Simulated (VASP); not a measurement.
# TiPd (Pm) in VASP: a series of runs

Runs on TiPd. Level: PBEsol. Tasks: single point.

All numbers are computed with VASP 6.6.1; they aren't measurements. Logs are shortened: lines on timing, memory, paths and dates and some standing lists are left out, and cuts for length are marked.

### Step 1. The cell of the first run

It takes space group Pm (No. 6, monoclinic). Conventional cell: a = 3.132 Å, b = 3.132 Å, c = 3.132 Å, α = 90.00°, β = 90.00°, γ = 90.00°. Ti (site symmetry m) has 8 Pd at 2.44 to 3.00 Å and 6 Ti at 3.13 Å within 3.2 Å. Within 3.2 Å of Pd (site symmetry m) lie 8 Ti at 2.44 to 3.00 Å and 6 Pd at 3.13 Å.

### Step 2. Single point, PBEsol (mode 4 frozen in at -0.222 Å and mode 6 at -0.111 Å (largest displacements))

INCAR

```
SYSTEM = TiPd
PREC = Accurate
ENCUT = 520
EDIFF = 1E-7
ISMEAR = 0
SIGMA = 0.15
LREAL = .FALSE.
LASPH = .TRUE.
NELM = 100
ALGO = Normal
ISIF = 2
LWAVE = .FALSE.
LCHARG = .FALSE.
GGA = PS
NBANDS = 18
```

KPOINTS

```
regular mesh
0
G
  14 14 14
  0 0 0
```

POSCAR

```
TiPd
1.0
    3.1318735477      0.0000000000      0.0000000000
    0.0000000000      3.1318735477      0.0000000000
    0.0000000000      0.0000000000      3.1318735477
Ti Pd
1 1
Direct
    0.4292436311      0.5000000000      0.4646218156
    0.0318257387      0.0000000000      0.0159128693
```

Potentials or basis: VASP PAW PBE potentials, release 64 (Ti_sv, Pd).

Started as:

```sh
$ cat potpaw_PBE.64/Ti_sv/POTCAR potpaw_PBE.64/Pd/POTCAR > POTCAR
$ mpirun -np 1 vasp_std > vasp.out
```

OUTCAR:

```text
SYSTEM = TiPd
   PREC = Accurate
   ENCUT = 520
   EDIFF = 1E-7
   ISMEAR = 0
   LREAL = .FALSE.
   LASPH = .TRUE.
   NELM = 100
   ISIF = 2
   GGA = PS

 ion  position               nearest neighbor table
   1  0.429  0.500  0.465-   2 2.44   2 2.44   2 2.64   2 2.64   2 2.83   2 2.83   2 3.00   2 3.00

   2  0.032  0.000  0.016-   1 2.44   1 2.44   1 2.64   1 2.64   1 2.83   1 2.83   1 3.00   1 3.00

  LATTYP: Found a simple cubic cell.
 ALAT       =     3.1318735477

  Lattice vectors:

 A1 = (   3.1318735477,   0.0000000000,   0.0000000000)
 A2 = (   0.0000000000,   3.1318735477,   0.0000000000)
 A3 = (   0.0000000000,   0.0000000000,   3.1318735477)

Analysis of symmetry for initial positions (statically):
=====================================================================
 Subroutine PRICEL returns:
 Original cell was already a primitive cell.

 Routine SETGRP: Setting up the symmetry group for a
 simple cubic supercell.

 Subroutine GETGRP returns: Found  2 space group operations
 (whereof  2 operations were pure point group operations)
 out of a pool of 48 trial point group operations.

The static configuration has the point symmetry C_1h.

Analysis of symmetry for dynamics (positions and initial velocities):
=====================================================================
 Subroutine PRICEL returns:
 Original cell was already a primitive cell.

 Routine SETGRP: Setting up the symmetry group for a
 simple cubic supercell.

 Subroutine GETGRP returns: Found  2 space group operations
 (whereof  2 operations were pure point group operations)
 out of a pool of 48 trial point group operations.

The dynamic configuration has the point symmetry C_1h.

 Subroutine INISYM returns: Found  2 space group operations
 (whereof  2 operations are pure point group operations),
 and found     1 'primitive' translations

----------------------------------------------------------------------------------------

                                     Primitive cell

  volume of cell :      30.7194

  direct lattice vectors                    reciprocal lattice vectors
     3.131873548  0.000000000  0.000000000     0.319297693  0.000000000  0.000000000
     0.000000000  3.131873548  0.000000000     0.000000000  0.319297693  0.000000000
     0.000000000  0.000000000  3.131873548     0.000000000  0.000000000  0.319297693

  length of vectors
     3.131873548  3.131873548  3.131873548     0.319297693  0.319297693  0.319297693

  position of ions in fractional coordinates (direct lattice)
     0.429243631  0.500000000  0.464621816
     0.031825739  0.000000000  0.015912869

  ion indices of the primitive-cell ions
   primitive index   ion index
                 1           1
                 2           2

----------------------------------------------------------------------------------------

 KPOINTS: regular mesh

Automatic generation of k-mesh.
 Grid dimensions read from file:
 generate k-points for:   14   14   14

 Generating k-lattice:

  Cartesian coordinates                     Fractional coordinates (reciprocal lattice)
     0.022806978  0.000000000  0.000000000     0.071428571  0.000000000  0.000000000
     0.000000000  0.022806978  0.000000000     0.000000000  0.071428571  0.000000000
     0.000000000  0.000000000  0.022806978     0.000000000  0.000000000  0.071428571

  Length of vectors
     0.022806978  0.022806978  0.022806978

  Shift w.r.t. Gamma in fractional coordinates (k-lattice)
     0.000000000  0.000000000  0.000000000

 Subroutine IBZKPT returns following result:
 ===========================================

 Found    800 irreducible k-points:

 Following reciprocal coordinates:
            Coordinates               Weight
  0.000000  0.000000  0.000000      1.000000
  0.071429  0.000000  0.000000      2.000000
  0.000000  0.071429  0.000000      2.000000
  0.000000  0.000000  0.071429      2.000000
  0.142857  0.000000  0.000000      2.000000
  0.000000  0.142857  0.000000      2.000000
[... 16 lines left out ...]
  0.071429  0.071429  0.000000      4.000000
  0.000000  0.071429  0.071429      4.000000
 [... further k-points ...]
   k-points           NKPTS =    800   k-points in BZ     NKDIM =    800   number of bands    NBANDS=     18
   number of dos      NEDOS =    301   number of ions     NIONS =      2
   total plane-waves  NPLWV =  13824
   dimension x,y,z NGX =    24 NGY =   24 NGZ =   24
   dimension x,y,z NGXF=    48 NGYF=   48 NGZF=   48
   ions per type =               1   1
   NGX,Y,Z   is equivalent  to a cutoff of  12.74, 12.74, 12.74 a.u.
   NGXF,Y,Z  is equivalent  to a cutoff of  25.48, 25.48, 25.48 a.u.
 SYSTEM =  TiPd
   PREC   = accura    normal or accurate (medium, high low for compatibility)
   ISTART =      0    job   : 0-new  1-cont  2-samecut
   ICHARG =      2    charge: 1-file 2-atom 10-const
   ISPIN  =      1    spin polarized calculation?
   LNONCOLLINEAR =      F non collinear calculations
   LSORBIT =      F    spin-orbit coupling
   LASPH  =      T    aspherical Exc in radial PAW
   ENCUT  =  520.0 eV  38.22 Ry    6.18 a.u.   5.82  5.82  5.82*2*pi/ulx,y,z
   NELM   =    100;   NELMIN=  2; NELMDL= -5     # of ELM steps
   EDIFF  = 0.1E-06   stopping-criterion for ELM
   LREAL  =      F    real-space projection
   EDIFFG = 0.1E-05   stopping-criterion for IOM
   NSW    =      0    number of steps for IOM
   IBRION =     -1    ionic relax: 0-MD 1-quasi-New 2-CG
   NFREE  =      0    steps in history (QN), initial steepest desc. (CG)
   ISIF   =      2    stress and relaxation
   ISYM   =      2    0-nonsym 1-usesym 2-fastsym
   POTIM  = 0.5000    time-step for ionic-motion
   TEBEG  =    0.0;   TEEND  =   0.0 temperature during run
   PSTRESS=    0.0 pullay stress
   NELECT =      22.0000    total number of electrons
   NUPDOWN=      -1.0000    fix difference up-down
   EMIN   =  10.00;   EMAX   =-10.00  energy-range for DOS
   EFERMI =   0.00;   METHOD = LEGACY
   ISMEAR =     0;   SIGMA  =   0.15  broadening in eV -4-tet -1-fermi 0-gaus
   EFERMI_NEDOS =   21; number of points for ismear=-14 and -15
   IALGO  =     38    algorithm
   IMIX   =      4    mixing-type and parameters
     AMIX     =   0.40;   BMIX     =  1.00
     AMIX_MAG =   1.60;   BMIX_MAG =  1.00
  volume/ion in A,a.u.               =      15.36       103.65
  Fermi-wavevector in a.u.,A,eV,Ry     =   1.464687  2.767857 29.188689  2.145308
  Thomas-Fermi vector in A             =   2.580633
   LORBIT       =      0    0 simple, 1 ext, 2 COOP (PROOUT), +10 PAW based schemes
   GGA     = PS    functional components
   LHFCALC =     F    Hartree Fock is set to
   AEXX    =    0.0000 exact exchange contribution
   IVDW    =     0    specifies the selected vdW correction
   LEPSILON=     F    determine dielectric tensor
   LRPA    =     F    only Hartree local field effects (RPA)
 non-spin polarized calculation
 Gauss-broadening in eV      SIGMA  =   0.15
  energy-cutoff  :      520.00
  volume of cell :       30.72
 maximum number of plane-waves:       852
   NGX = 11   NGY = 11   NGZ = 11

 number of electron      22.0000000 magnetization

 Free energy of the ion-electron system (eV)
  ---------------------------------------------------
  ext. energy  EPLUGINS =         0.00000000
  ---------------------------------------------------
  free energy    TOTEN  =       -15.02091087 eV

  energy without entropy =      -14.97968136  energy(sigma->0) =      -15.00029612

 E-fermi :  10.1264     XC(G=0): -12.6621

 val. band max:       10.1256304199   @ k =   0.2857   0.0714   0.3571
 cond. band min:      10.1273096737   @ k =   0.2857   0.0000   0.3571
 fundamental gap:      0.0016792537
 Fermi energy:        10.1264140281

 k-point     1 :       0.0000    0.0000    0.0000
  band No.  band energies     occupation
      1     -46.9795      2.00000
      2     -23.2668      2.00000
      3     -23.2589      2.00000
      4     -23.2024      2.00000
      5       2.6175      2.00000
      6       4.4416      2.00000
[... 10 lines left out ...]
     17      18.6417      0.00000
     18      19.3114      0.00000

 k-point     2 :       0.0714    0.0000    0.0000
  band No.  band energies     occupation
      1     -46.9786      2.00000
      2     -23.2664      2.00000
      3     -23.2595      2.00000
      4     -23.2110      2.00000
      5       2.7131      2.00000
      6       4.4709      2.00000
[... 10 lines left out ...]
     17      18.7644      0.00000
     18      18.8572      0.00000

 k-point     3 :       0.0000    0.0714    0.0000
  band No.  band energies     occupation
      1     -46.9786      2.00000
      2     -23.2766      2.00000
      3     -23.2586      2.00000
      4     -23.2017      2.00000
      5       2.7145      2.00000
      6       4.4986      2.00000
[... 10 lines left out ...]
     17      18.8692      0.00000
     18      19.4631      0.00000

 k-point     4 :       0.0000    0.0000    0.0714
  band No.  band energies     occupation
      1     -46.9786      2.00000
      2     -23.2679      2.00000
      3     -23.2665      2.00000
      4     -23.2025      2.00000
      5       2.7142      2.00000
      6       4.4912      2.00000
[... 10 lines left out ...]
     17      18.6533      0.00000
     18      19.4611      0.00000

 k-point     5 :       0.1429    0.0000    0.0000
  band No.  band energies     occupation
      1     -46.9761      2.00000
      2     -23.2649      2.00000
      3     -23.2645      2.00000
      4     -23.2311      2.00000
      5       2.9926      2.00000
      6       4.5551      2.00000
[... 10 lines left out ...]
     17      19.3076      0.00000
     18      19.4557      0.00000

 k-point     6 :       0.0000    0.1429    0.0000
  band No.  band energies     occupation
      1     -46.9760      2.00000
      2     -23.3039      2.00000
      3     -23.2575      2.00000
      4     -23.1996      2.00000
      5       2.9979      2.00000
      6       4.6562      2.00000
[... 10 lines left out ...]
     17      19.4759      0.00000
     18      19.9131      0.00000

 k-point     7 :       0.0000    0.0000    0.1429
  band No.  band energies     occupation
      1     -46.9760      2.00000
      2     -23.2939      2.00000
      3     -23.2655      2.00000
      4     -23.2018      2.00000
      5       2.9970      2.00000
      6       4.6241      2.00000
[... 10 lines left out ...]
     17      19.3451      0.00000
     18      19.8902      0.00000

 k-point     8 :       0.2143    0.0000    0.0000
  band No.  band energies     occupation
      1     -46.9724      2.00000
      2     -23.2895      2.00000
      3     -23.2629      2.00000
      4     -23.2425      2.00000
      5       3.4309      2.00000
      6       4.6833      2.00000
[... 10 lines left out ...]
     17      20.2803      0.00000
     18      20.3403      0.00000
[... 229 lines left out ...]
     17      22.7644      0.00000
     18      24.2226      0.00000

 k-point    20 :       0.5000    0.0000    0.0000
  band No.  band energies     occupation
      1     -46.9611      2.00000
      2     -23.4011      2.00000
      3     -23.2566      2.00000
      4     -23.2402      2.00000
      5       5.0519      2.00000
      6       5.1512      2.00000
[... 10 lines left out ...]
     17      23.5664      0.00000
     18      24.4576      0.00000

 k-point    21 :       0.0000    0.5000    0.0000
  band No.  band energies     occupation
      1     -46.9605      2.00000
      2     -23.4613      2.00000
      3     -23.2516      2.00000
      4     -23.1875      2.00000
      5       5.0462      2.00000
      6       5.3340      2.00000
[... 10 lines left out ...]
     17      23.2531      0.00000
     18      23.8830      0.00000

 k-point    22 :       0.0000    0.0000    0.5000
  band No.  band energies     occupation
      1     -46.9606      2.00000
      2     -23.4494      2.00000
      3     -23.2595      2.00000
      4     -23.1918      2.00000
      5       5.0439      2.00000
      6       5.2892      2.00000
[... 10 lines left out ...]
     17      23.0112      0.00000
     18      24.1619      0.00000

 k-point    23 :       0.0714    0.0714    0.0000
  band No.  band energies     occupation
      1     -46.9777      2.00000
      2     -23.2761      2.00000
      3     -23.2591      2.00000
      4     -23.2102      2.00000
      5       2.8088      2.00000
      6       4.5272      2.00000
[... 10 lines left out ...]
     17      18.9091      0.00000
     18      19.0766      0.00000

 k-point    24 :       0.0000    0.0714    0.0714
  band No.  band energies     occupation
      1     -46.9777      2.00000
      2     -23.2763      2.00000
      3     -23.2673      2.00000
      4     -23.2018      2.00000
      5       2.8097      2.00000
      6       4.5499      2.00000
[... 10 lines left out ...]
     17      18.4229      0.00000
     18      19.6142      0.00000

 [... further k-points ...]
[... 5 lines left out ...]
  --------------------------------------------------------------------------------------
  -------------------------------------------------------------------------------------
  Total        0.7494893      1.6011265      1.3804939      0.0000000      0.0000000      0.5747439
  in kB       39.0897941     83.5071327     71.9999859      0.0000000      0.0000000     29.9759039
  external PRESSURE =      64.8656376 kB  Pullay stress =       0.0000000 kB

 VOLUME and BASIS-vectors are now :
 -----------------------------------------------------------------------------
  energy-cutoff  :      520.00
  volume of cell :       30.72
      direct lattice vectors                 reciprocal lattice vectors
     3.131873548  0.000000000  0.000000000     0.319297693  0.000000000  0.000000000
     0.000000000  3.131873548  0.000000000     0.000000000  0.319297693  0.000000000
     0.000000000  0.000000000  3.131873548     0.000000000  0.000000000  0.319297693

 POSITION                                       TOTAL-FORCE (eV/Angst)
 -----------------------------------------------------------------------------------
      1.34434      1.56594      1.45514         1.205976      0.000000      0.782173
      0.09967      0.00000      0.04984        -1.205976      0.000000     -0.782173
 -----------------------------------------------------------------------------------
    total drift:                                0.000195      0.000000      0.000292

  FREE ENERGIE OF THE ION-ELECTRON SYSTEM (eV)
  ---------------------------------------------------
  free  energy   TOTEN  =       -15.0209108740 eV

  energy  without entropy=      -14.9796813589  energy(sigma->0) =      -15.00029612
```

It took 2.1 min on 1 thread of Intel Xeon 6975P-C (Granite Rapids), shared host; peak memory 0.53 GiB.

What came out:

```
Free energy            : -15.0209 eV
Pressure               : 6.5 GPa
Largest force          : 1.437 eV/Å
Band gap on the k mesh : zero (band 11 reaches 10.51 eV, above the bottom of band 12 at 8.50 eV)
```

Forces in eV/Å, atoms in the order of the input:
```
Ti   1.206  0.000  0.782
Pd  -1.206  0.000 -0.782
```

Caveat: the cell differs from its parent crystal (mode 4 frozen in at -0.222 Å and mode 6 at -0.111 Å (largest displacements)); the PAW data sets were made with another functional, which shifts forces and pressure a little.

### Step 3. Single point, PBEsol (mode 4 frozen in at -0.277 Å and mode 6 at -0.111 Å (largest displacements))

INCAR

```
SYSTEM = TiPd
  PREC = Accurate
  ENCUT = 520
  EDIFF = 1E-6
  ISMEAR = 0
  SIGMA = 0.15
  LREAL = .FALSE.
  LASPH = .TRUE.
  NELM = 100
  ALGO = Normal
  ISIF = 2
  LWAVE = .FALSE.
  LCHARG = .FALSE.
  GGA = PS
  NBANDS = 18
```

KPOINTS

```
Automatic mesh
0
G
  14 14 14
  0 0 0
```

POSCAR

```
TiPd
1.0
    3.1318735477      0.0000000000      0.0000000000
    0.0000000000      3.1318735477      0.0000000000
    0.0000000000      0.0000000000      3.1318735477
Ti Pd
1 1
Direct
    0.4115545389      0.5000000000      0.4646218156
    0.0397821733      0.0000000000      0.0159128693
```

Potentials or basis: VASP PAW PBE potentials, release 64 (Ti_sv, Pd).

Started as:

```sh
$ cat potpaw_PBE.64/Ti_sv/POTCAR potpaw_PBE.64/Pd/POTCAR > POTCAR
$ mpirun -np 1 vasp_std > vasp.out
```

Run time: 1.7 min. Hardware: 1 thread of Intel Xeon 6975P-C (Granite Rapids), shared host; peak memory 0.54 GiB.

The run converged. Its results:

- Free energy: -14.9162 eV
- Pressure: 9.3 GPa
- Largest force: 1.658 eV/Å
- Band gap on the k mesh: zero (band 11 reaches 10.48 eV, above the bottom of band 12 at 8.58 eV)

Forces in eV/Å, atoms in the order of the input:
```
Ti   1.404  0.000  0.881
Pd  -1.404  0.000 -0.881
```

Stress tensor (GPa, compression positive):
```
 5.17  0.00  4.05
 0.00 11.98  0.00
 4.05  0.00 10.65
```

Levels at points of the mesh, in eV from the Fermi level:
```csv
k point,band 7,band 8,band 9,band 10,band 11,band 12,band 13,band 14,band 15,band 16
"(0.00, 0.00, 0.00)",-5.27,-3.74,-3.14,-3.12,-0.17,0.72,1.99,2.07,2.65,8.32
"(0.50, 0.00, 0.00)",-3.72,-3.64,-3.52,-3.35,-0.80,-0.29,0.58,0.68,2.14,3.55
"(0.00, 0.50, 0.00)",-4.18,-3.93,-3.47,-3.22,-0.75,0.03,0.96,1.19,2.12,3.10
"(0.00, 0.00, 0.50)",-4.04,-3.93,-3.52,-3.25,-0.77,-0.04,0.86,1.15,2.15,3.21
"(0.50, 0.50, 0.00)",-4.35,-4.28,-2.27,-0.94,-0.03,1.00,1.77,2.29,2.37,2.54
"(0.00, 0.50, 0.50)",-3.98,-3.96,-2.29,-1.25,0.22,0.60,0.94,1.74,1.76,2.45
"(0.50, 0.00, 0.50)",-4.48,-4.30,-2.24,-0.89,0.05,0.84,2.07,2.38,2.50,2.56
"(0.50, 0.50, 0.50)",-4.64,-2.25,-2.15,-1.74,-1.58,-1.54,2.51,2.58,5.93,6.65
```

Caveat: the cell differs from its parent crystal (mode 4 frozen in at -0.277 Å and mode 6 at -0.111 Å (largest displacements)); the PAW data sets were made with another functional, which shifts forces and pressure a little.
